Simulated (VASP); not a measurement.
# Sr3SbN (P1) in VASP: notebook

The runs below take Sr3SbN through relaxation of the atoms, with r2SCAN+D3(BJ).

Program: VASP 6.6.1. These are calculated values, not measurements. Logs are shortened: lines on timing, memory, paths and dates and some standing lists are left out, and cuts for length are marked.

## 1. The cell of the first run

The typed cell holds 5 atoms: a = 5.195 Å, b = 5.195 Å, c = 5.195 Å, α = 90.00°, β = 90.00°, γ = 90.00°.

## 2. Relaxation of the atoms, r2SCAN+D3(BJ)

Input file POSCAR:

```
Sr3SbN
1.0
    5.1949650000      0.0000000000      0.0000000000
    0.0000000000      5.1949650000      0.0000000000
    0.0000000000      0.0000000000      5.1949650000
Sr Sb N
3 1 1
Direct
   -0.0009258373      0.5006484547      0.5192161920
    0.5167009909      0.0087812162      0.4961912143
    0.4832812329      0.5054076460      0.0078600187
    0.0112938161     -0.0154749777      0.0018746960
    0.4988166481      0.5186618810      0.5045687612
```

Input file INCAR.step1:

```
PREC     = Accurate       # precision mode
ENCUT    = 520            # plane-wave cutoff, eV
ISMEAR   = 0              # smearing method
SIGMA    = 0.01           # smearing width, eV
LREAL    = False          # projectors in reciprocal space
LASPH    = True           # aspherical terms in the spheres
NELM     = 60             # most SCF steps
GGA      = PE             # functional
ALGO     = Normal         # electronic algorithm
EDIFF    = 1E-4           # SCF threshold, eV
LWAVE    = True           # write WAVECAR
LCHARG   = False          # write CHGCAR
```

Input file INCAR.step2:

```
PREC     = Accurate       # precision mode
ENCUT    = 520            # plane-wave cutoff, eV
EDIFF    = 1E-7           # SCF threshold, eV
ISMEAR   = 0              # smearing method
SIGMA    = 0.01           # smearing width, eV
LREAL    = False          # projectors in reciprocal space
LASPH    = True           # aspherical terms in the spheres
NELM     = 60             # most SCF steps
ALGO     = Normal         # electronic algorithm
ISIF     = 2              # what is computed and relaxed
LWAVE    = False          # write WAVECAR
LCHARG   = False          # write CHGCAR
METAGGA  = R2SCAN         # meta-GGA
LMIXTAU  = True         
IVDW     = 12             # dispersion correction
VDW_S6   = 1.0          
VDW_S8   = 0.78981345   
VDW_A1   = 0.49484001   
VDW_A2   = 5.73083694   
IBRION   = 2              # ionic algorithm
NSW      = 60             # ionic steps
EDIFFG   = -0.01          # ionic threshold
ISTART   = 1
```

Input file KPOINTS:

```
regular mesh
0
Gamma
  2 2 2
```

Potentials or basis: VASP PAW PBE potentials, release 64 (Sr_sv, Sb, N).

Command:

```
> cat potpaw_PBE.64/Sr_sv/POTCAR potpaw_PBE.64/Sb/POTCAR potpaw_PBE.64/N/POTCAR > POTCAR
> cp INCAR.step1 INCAR
> mpirun -np 1 vasp_std > vasp.out
> cp INCAR.step2 INCAR
> mpirun -np 1 vasp_std > vasp.out
```

OUTCAR:

```text
PREC = Accurate
   ENCUT = 520
   EDIFF = 1E-7
   ISMEAR = 0
   LREAL = False
   LASPH = True
   NELM = 60
   ISIF = 2
   METAGGA = R2SCAN
   IVDW = 12
   IBRION = 2
   NSW = 60
   EDIFFG = -0.01
   ISTART = 1
 IVDW          = 12

 ion  position               nearest neighbor table
   1  0.999  0.501  0.519-   5 2.60   5 2.60   4 3.55   3 3.57   2 3.58   2 3.64   3 3.66   4 3.67
                             4 3.68   3 3.69   2 3.71   2 3.77   3 3.77   4 3.80
   2  0.517  0.009  0.496-   5 2.55   5 2.65   1 3.58   3 3.62   4 3.63   1 3.64   3 3.65   4 3.67
                             4 3.68   3 3.71   1 3.71   4 3.72   3 3.73   1 3.77
   3  0.483  0.505  0.008-   5 2.58   5 2.62   4 3.49   1 3.57   2 3.62   2 3.65   4 3.65   1 3.66
                             1 3.69   4 3.70   2 3.71   2 3.73   1 3.77   4 3.85
   4  0.011  0.985  0.002-   3 3.49   1 3.55   2 3.63   3 3.65   1 3.67   2 3.67   2 3.68   1 3.68
                             3 3.70   2 3.72   1 3.80   3 3.85
   5  0.499  0.519  0.505-   2 2.55   3 2.58   1 2.60   1 2.60   3 2.62   2 2.65

  LATTYP: Found a simple cubic cell.
 ALAT       =     5.1949650000

  Lattice vectors:

 A1 = (   5.1949650000,   0.0000000000,   0.0000000000)
 A2 = (   0.0000000000,   5.1949650000,   0.0000000000)
 A3 = (   0.0000000000,   0.0000000000,   5.1949650000)

Analysis of symmetry for initial positions (statically):
=====================================================================
 Subroutine PRICEL returns:
 Original cell was already a primitive cell.

 Routine SETGRP: Setting up the symmetry group for a
 simple cubic supercell.

 Subroutine GETGRP returns: Found  1 space group operations
 (whereof  1 operations were pure point group operations)
 out of a pool of 48 trial point group operations.

The static configuration has the point symmetry C_1 .

Analysis of symmetry for dynamics (positions and initial velocities):
=====================================================================
 Subroutine PRICEL returns:
 Original cell was already a primitive cell.

 Routine SETGRP: Setting up the symmetry group for a
 simple cubic supercell.

 Subroutine GETGRP returns: Found  1 space group operations
 (whereof  1 operations were pure point group operations)
 out of a pool of 48 trial point group operations.

The dynamic configuration has the point symmetry C_1 .

 Subroutine INISYM returns: Found  1 space group operations
 (whereof  1 operations are pure point group operations),
 and found     1 'primitive' translations

----------------------------------------------------------------------------------------

                                     Primitive cell

  volume of cell :     140.2000

  direct lattice vectors                    reciprocal lattice vectors
[... 72 lines left out ...]
   LSORBIT =      F    spin-orbit coupling
   LASPH  =      T    aspherical Exc in radial PAW
   ENCUT  =  520.0 eV  38.22 Ry    6.18 a.u.   9.66  9.66  9.66*2*pi/ulx,y,z
   NELM   =     60;   NELMIN=  2; NELMDL=  0     # of ELM steps
   EDIFF  = 0.1E-06   stopping-criterion for ELM
   LREAL  =      F    real-space projection
   EDIFFG = -.1E-01   stopping-criterion for IOM
   NSW    =     60    number of steps for IOM
   IBRION =      2    ionic relax: 0-MD 1-quasi-New 2-CG
   NFREE  =      1    steps in history (QN), initial steepest desc. (CG)
   ISIF   =      2    stress and relaxation
   ISYM   =      2    0-nonsym 1-usesym 2-fastsym
   POTIM  = 0.5000    time-step for ionic-motion
   TEBEG  =    0.0;   TEEND  =   0.0 temperature during run
   PSTRESS=    0.0 pullay stress
   NELECT =      40.0000    total number of electrons
   NUPDOWN=      -1.0000    fix difference up-down
   EMIN   =  10.00;   EMAX   =-10.00  energy-range for DOS
   EFERMI =   0.00;   METHOD = LEGACY
   ISMEAR =     0;   SIGMA  =   0.01  broadening in eV -4-tet -1-fermi 0-gaus
   EFERMI_NEDOS =   21; number of points for ismear=-14 and -15
   IALGO  =     38    algorithm
   IMIX   =      4    mixing-type and parameters
     AMIX     =   0.40;   BMIX     =  1.00
     AMIX_MAG =   1.60;   BMIX_MAG =  1.00
  volume/ion in A,a.u.               =      28.04       189.22
  Fermi-wavevector in a.u.,A,eV,Ry     =   1.077736  2.036625 15.803356  1.161514
  Thomas-Fermi vector in A             =   2.213655
   LORBIT       =      0    0 simple, 1 ext, 2 COOP (PROOUT), +10 PAW based schemes
   METAGGA = R2SCAN    functional components
   LHFCALC =     F    Hartree Fock is set to
   AEXX    =    0.0000 exact exchange contribution
   IVDW    =    12    specifies the selected vdW correction
   LEPSILON=     F    determine dielectric tensor
   LRPA    =     F    only Hartree local field effects (RPA)
 conjugate gradient relaxation of ions
 non-spin polarized calculation
 Gauss-broadening in eV      SIGMA  =   0.01
  energy-cutoff  :      520.00
  volume of cell :      140.20
 maximum number of plane-waves:      3840
 NGX is ok and might be reduce to    40
   NGX = 19   NGY = 19   NGZ = 19

--------------------------------------- Ionic step        1  -------------------------------------------

 number of electron      40.0000000 magnetization

 Free energy of the ion-electron system (eV)
  ---------------------------------------------------
  ext. energy  EPLUGINS =         0.00000000
  ---------------------------------------------------
  free energy    TOTEN  =       -85.18016714 eV

  energy without entropy =      -85.18016714  energy(sigma->0) =      -85.18016714

------------------------ aborting loop because EDIFF is reached ----------------------------------------

 Edisp (eV)   -0.72399

 E8    (eV) :    -0.2992
[... 114 lines left out ...]
  FREE ENERGIE OF THE ION-ELECTRON SYSTEM (eV)
  ---------------------------------------------------
  free  energy   TOTEN  =       -85.9146288510 eV

  energy  without entropy=      -85.9146288510  energy(sigma->0) =      -85.91462885

[... ionic steps 4 to 14 ...]

--------------------------------------- Ionic step       15  -------------------------------------------

 number of electron      39.9999999 magnetization

------------------------ aborting loop because EDIFF is reached ----------------------------------------
[... 81 lines left out ...]
--------------------------------------- Ionic step       17  -------------------------------------------

 number of electron      39.9999999 magnetization

 Free energy of the ion-electron system (eV)
  ---------------------------------------------------
  ext. energy  EPLUGINS =         0.00000000
  ---------------------------------------------------
  free energy    TOTEN  =       -85.22347634 eV

  energy without entropy =      -85.22347634  energy(sigma->0) =      -85.22347634

 E-fermi :   3.6630     XC(G=0):  -9.5068

 val. band max:        3.5537039172   @ k =   0.0000   0.0000   0.0000
 cond. band min:       4.2450798814   @ k =   0.0000   0.0000   0.0000
 fundamental gap:      0.6913759641
 Fermi energy:         3.6629698861

 k-point     1 :       0.0000    0.0000    0.0000
  band No.  band energies     occupation
      1     -32.8646      2.00000
      2     -32.7656      2.00000
      3     -32.7407      2.00000
      4     -14.5859      2.00000
      5     -14.5804      2.00000
      6     -14.5686      2.00000
[... 241 lines left out ...]
  FREE ENERGIE OF THE ION-ELECTRON SYSTEM (eV)
  ---------------------------------------------------
  free  energy   TOTEN  =       -85.9475800317 eV

  energy  without entropy=      -85.9475800317  energy(sigma->0) =      -85.94758003

 reached required accuracy - stopping structural energy minimisation
```

Wall time 25 min (1 thread of AMD EPYC 7R43 (Zen 3), shared host); peak memory 0.24 GiB.

What came out:

```yaml
Free_energy: -85.9476 eV
Energy_gained_by_relaxing: 8.7 meV/atom
Ionic_steps: 17
Pressure_after_relaxing: 0.1 GPa
Largest_force_after_relaxing: 0.005 eV/Å
Band_gap_on_the_k_mesh: 0.69 eV
Dispersion_energy_per_atom: -0.145 eV
```

Forces in eV/Å, atoms in the order of the input:
```
Sr  -0.001 -0.001  0.002
Sr   0.002  0.002 -0.001
Sr  -0.003  0.002 -0.001
Sb  -0.003 -0.002  0.002
N    0.005 -0.001 -0.003
```

The path:
```csv
step,energy change (eV),largest force (eV/Å),pressure (GPa)
1,0.0000,0.2035,-0.03
2,-0.0042,0.1386,-0.01
3,-0.0105,0.1215,0.04
4,-0.0106,0.1495,0.05
5,-0.0146,0.1265,0.04
6,-0.0235,0.0941,0.02
7,-0.0238,0.2031,0.06
8,-0.0273,0.1219,0.03
9,-0.0326,0.1240,0.01
10,-0.0356,0.1332,0.01
11,-0.0397,0.0955,0.02
12,-0.0413,0.0640,0.04
13,-0.0428,0.0354,0.08
14,-0.0429,0.0498,0.09
15,-0.0434,0.0169,0.07
16,-0.0434,0.0124,0.07
17,-0.0434,0.0055,0.07
```

Final structure:
```cif
data_structure
_symmetry_space_group_name_H-M 'P 1'
_symmetry_Int_Tables_number 1
_cell_length_a 5.1950
_cell_length_b 5.1950
_cell_length_c 5.1950
_cell_angle_alpha 90.000
_cell_angle_beta 90.000
_cell_angle_gamma 90.000
_cell_volume 140.20
loop_
_atom_site_label
_atom_site_type_symbol
_atom_site_fract_x
_atom_site_fract_y
_atom_site_fract_z
_atom_site_occupancy
Sr1 Sr 0.99367 0.50629 0.52183 1
Sr2 Sr 0.49216 0.00521 0.51540 1
Sr3 Sr 0.48599 0.50566 0.01401 1
Sb1 Sb 0.02014 0.00092 0.98797 1
N1 N 0.51720 0.49994 0.49049 1
```

Levels at points of the mesh, in eV from the valence-band top:
| k point | band 18 | band 19 | band 20 | band 21 | band 22 | band 23 |
| --- | --- | --- | --- | --- | --- | --- |
| (0.00, 0.00, 0.00) | -0.17 | -0.12 | 0.00 | 0.69 | 0.76 | 1.71 |
| (0.50, 0.00, 0.00) | -1.28 | -0.57 | -0.52 | 1.85 | 2.35 | 2.58 |
| (0.00, 0.50, 0.00) | -1.23 | -0.58 | -0.51 | 1.81 | 2.40 | 2.55 |
| (0.00, 0.00, 0.50) | -1.28 | -0.57 | -0.52 | 1.85 | 2.36 | 2.58 |
| (0.50, 0.50, 0.00) | -1.44 | -1.43 | -0.78 | 2.57 | 3.18 | 3.20 |
| (0.00, 0.50, 0.50) | -1.44 | -1.43 | -0.78 | 2.57 | 3.18 | 3.20 |
| (0.50, 0.00, 0.50) | -1.44 | -1.42 | -0.83 | 2.56 | 3.19 | 3.30 |
| (0.50, 0.50, 0.50) | -1.61 | -1.60 | -1.59 | 2.24 | 2.32 | 2.35 |

Caveat: the k points lie up to 0.60 Å⁻¹ apart; semilocal functionals underestimate gaps, and a narrow one can read as zero; the PAW data sets were made with another functional, which shifts forces and pressure a little; spin-orbit coupling is left out, which moves the levels of the heavy elements.

## 3. Relaxation of the atoms, r2SCAN+D3(BJ)

POSCAR is that of step 2.

Input file INCAR.step1:

```
SYSTEM = Sr3SbN
  PREC = Accurate
  ENCUT = 520
  ISMEAR = 0
  SIGMA = 0.01
  LREAL = .FALSE.
  LASPH = .TRUE.
  NELM = 100
  GGA = PE
  ALGO = Normal
  EDIFF = 1E-4
  LWAVE = .TRUE.
  LCHARG = .FALSE.
```

Input file INCAR.step2:

```
SYSTEM = Sr3SbN
  PREC = Accurate
  ENCUT = 520
  EDIFF = 1E-7
  ISMEAR = 0
  SIGMA = 0.01
  LREAL = .FALSE.
  LASPH = .TRUE.
  NELM = 100
  ALGO = Normal
  ISIF = 2
  LWAVE = .FALSE.
  LCHARG = .FALSE.
  METAGGA = R2SCAN
  LMIXTAU = .TRUE.
  IVDW = 12
  VDW_S6 = 1.0
  VDW_S8 = 0.78981345
  VDW_A1 = 0.49484001
  VDW_A2 = 5.73083694
  IBRION = 2
  NSW = 60
  EDIFFG = -0.01
  ISTART = 1
```

Input file KPOINTS:

```
regular mesh
0
G
  2 2 2
  0 0 0
```

Potentials or basis: VASP PAW PBE potentials, release 64 (Sr_sv, Sb, N).

Command:

```
> cat potpaw_PBE.64/Sr_sv/POTCAR potpaw_PBE.64/Sb/POTCAR potpaw_PBE.64/N/POTCAR > POTCAR
> cp INCAR.step1 INCAR
> mpirun -np 1 vasp_std > vasp.out
> cp INCAR.step2 INCAR
> mpirun -np 1 vasp_std > vasp.out
```

It took 24 min on 1 thread of AMD EPYC 7R43 (Zen 3), shared host; peak memory 0.24 GiB.

The run converged. Its results:

| Property | Result |
| --- | --- |
| Free energy | -85.9476 eV |
| Energy gained by relaxing | 8.7 meV/atom |
| Ionic steps | 17 |
| Pressure after relaxing | 0.1 GPa |
| Largest force after relaxing | 0.005 eV/Å |
| Band gap on the k mesh | 0.69 eV |
| Dispersion energy per atom | -0.145 eV |

Forces on the atoms (eV/Å):
```
Sr  -0.001 -0.001  0.002
Sr   0.002  0.002 -0.001
Sr  -0.003  0.002 -0.001
Sb  -0.003 -0.002  0.002
N    0.005 -0.001 -0.003
```

Stress tensor (GPa, compression positive):
```
 0.26 -0.08 -0.41
-0.08 -0.32  0.08
-0.41  0.08  0.26
```

The path:
```tsv
step	energy change (eV)	largest force (eV/Å)	pressure (GPa)
1	0.0000	0.2035	-0.03
2	-0.0042	0.1386	-0.01
3	-0.0105	0.1215	0.04
4	-0.0106	0.1495	0.05
5	-0.0146	0.1265	0.04
6	-0.0235	0.0941	0.02
7	-0.0238	0.2031	0.06
8	-0.0273	0.1219	0.03
9	-0.0326	0.1240	0.01
10	-0.0356	0.1332	0.01
11	-0.0397	0.0955	0.02
12	-0.0413	0.0640	0.04
13	-0.0428	0.0354	0.08
14	-0.0429	0.0498	0.09
15	-0.0434	0.0169	0.07
16	-0.0434	0.0124	0.07
17	-0.0434	0.0055	0.07
```

Final structure:
```
Sr Sb N
1.0
     5.19496    0.00000    0.00000
     0.00000    5.19496    0.00000
     0.00000    0.00000    5.19496
Sr Sb N
3 1 1
Cartesian
  5.1621 2.6301 2.7109
  2.5568 0.0271 2.6775
  2.5247 2.6269 0.0728
  0.1046 0.0048 5.1325
  2.6869 2.5972 2.5481
```

Levels at points of the mesh, in eV from the valence-band top:
| k point | band 17 | band 18 | band 19 | band 20 | band 21 | band 22 | band 23 | band 24 |
| --- | --- | --- | --- | --- | --- | --- | --- | --- |
| (0.00, 0.00, 0.00) | -0.97 | -0.17 | -0.12 | 0.00 | 0.69 | 0.76 | 1.71 | 1.71 |
| (0.50, 0.00, 0.00) | -1.31 | -1.28 | -0.57 | -0.52 | 1.85 | 2.35 | 2.58 | 3.36 |
| (0.00, 0.50, 0.00) | -1.30 | -1.23 | -0.58 | -0.51 | 1.81 | 2.40 | 2.55 | 3.33 |
| (0.00, 0.00, 0.50) | -1.31 | -1.28 | -0.57 | -0.52 | 1.85 | 2.36 | 2.58 | 3.36 |
| (0.50, 0.50, 0.00) | -1.54 | -1.44 | -1.43 | -0.78 | 2.57 | 3.18 | 3.20 | 3.53 |
| (0.00, 0.50, 0.50) | -1.54 | -1.44 | -1.43 | -0.78 | 2.57 | 3.18 | 3.20 | 3.54 |
| (0.50, 0.00, 0.50) | -1.56 | -1.44 | -1.42 | -0.83 | 2.56 | 3.19 | 3.30 | 3.44 |
| (0.50, 0.50, 0.50) | -2.24 | -1.61 | -1.60 | -1.59 | 2.24 | 2.32 | 2.35 | 3.81 |

Caveat: the k points lie up to 0.60 Å⁻¹ apart; semilocal functionals underestimate gaps, and a narrow one can read as zero; the PAW data sets were made with another functional, which shifts forces and pressure a little; spin-orbit coupling is left out, which moves the levels of the heavy elements.
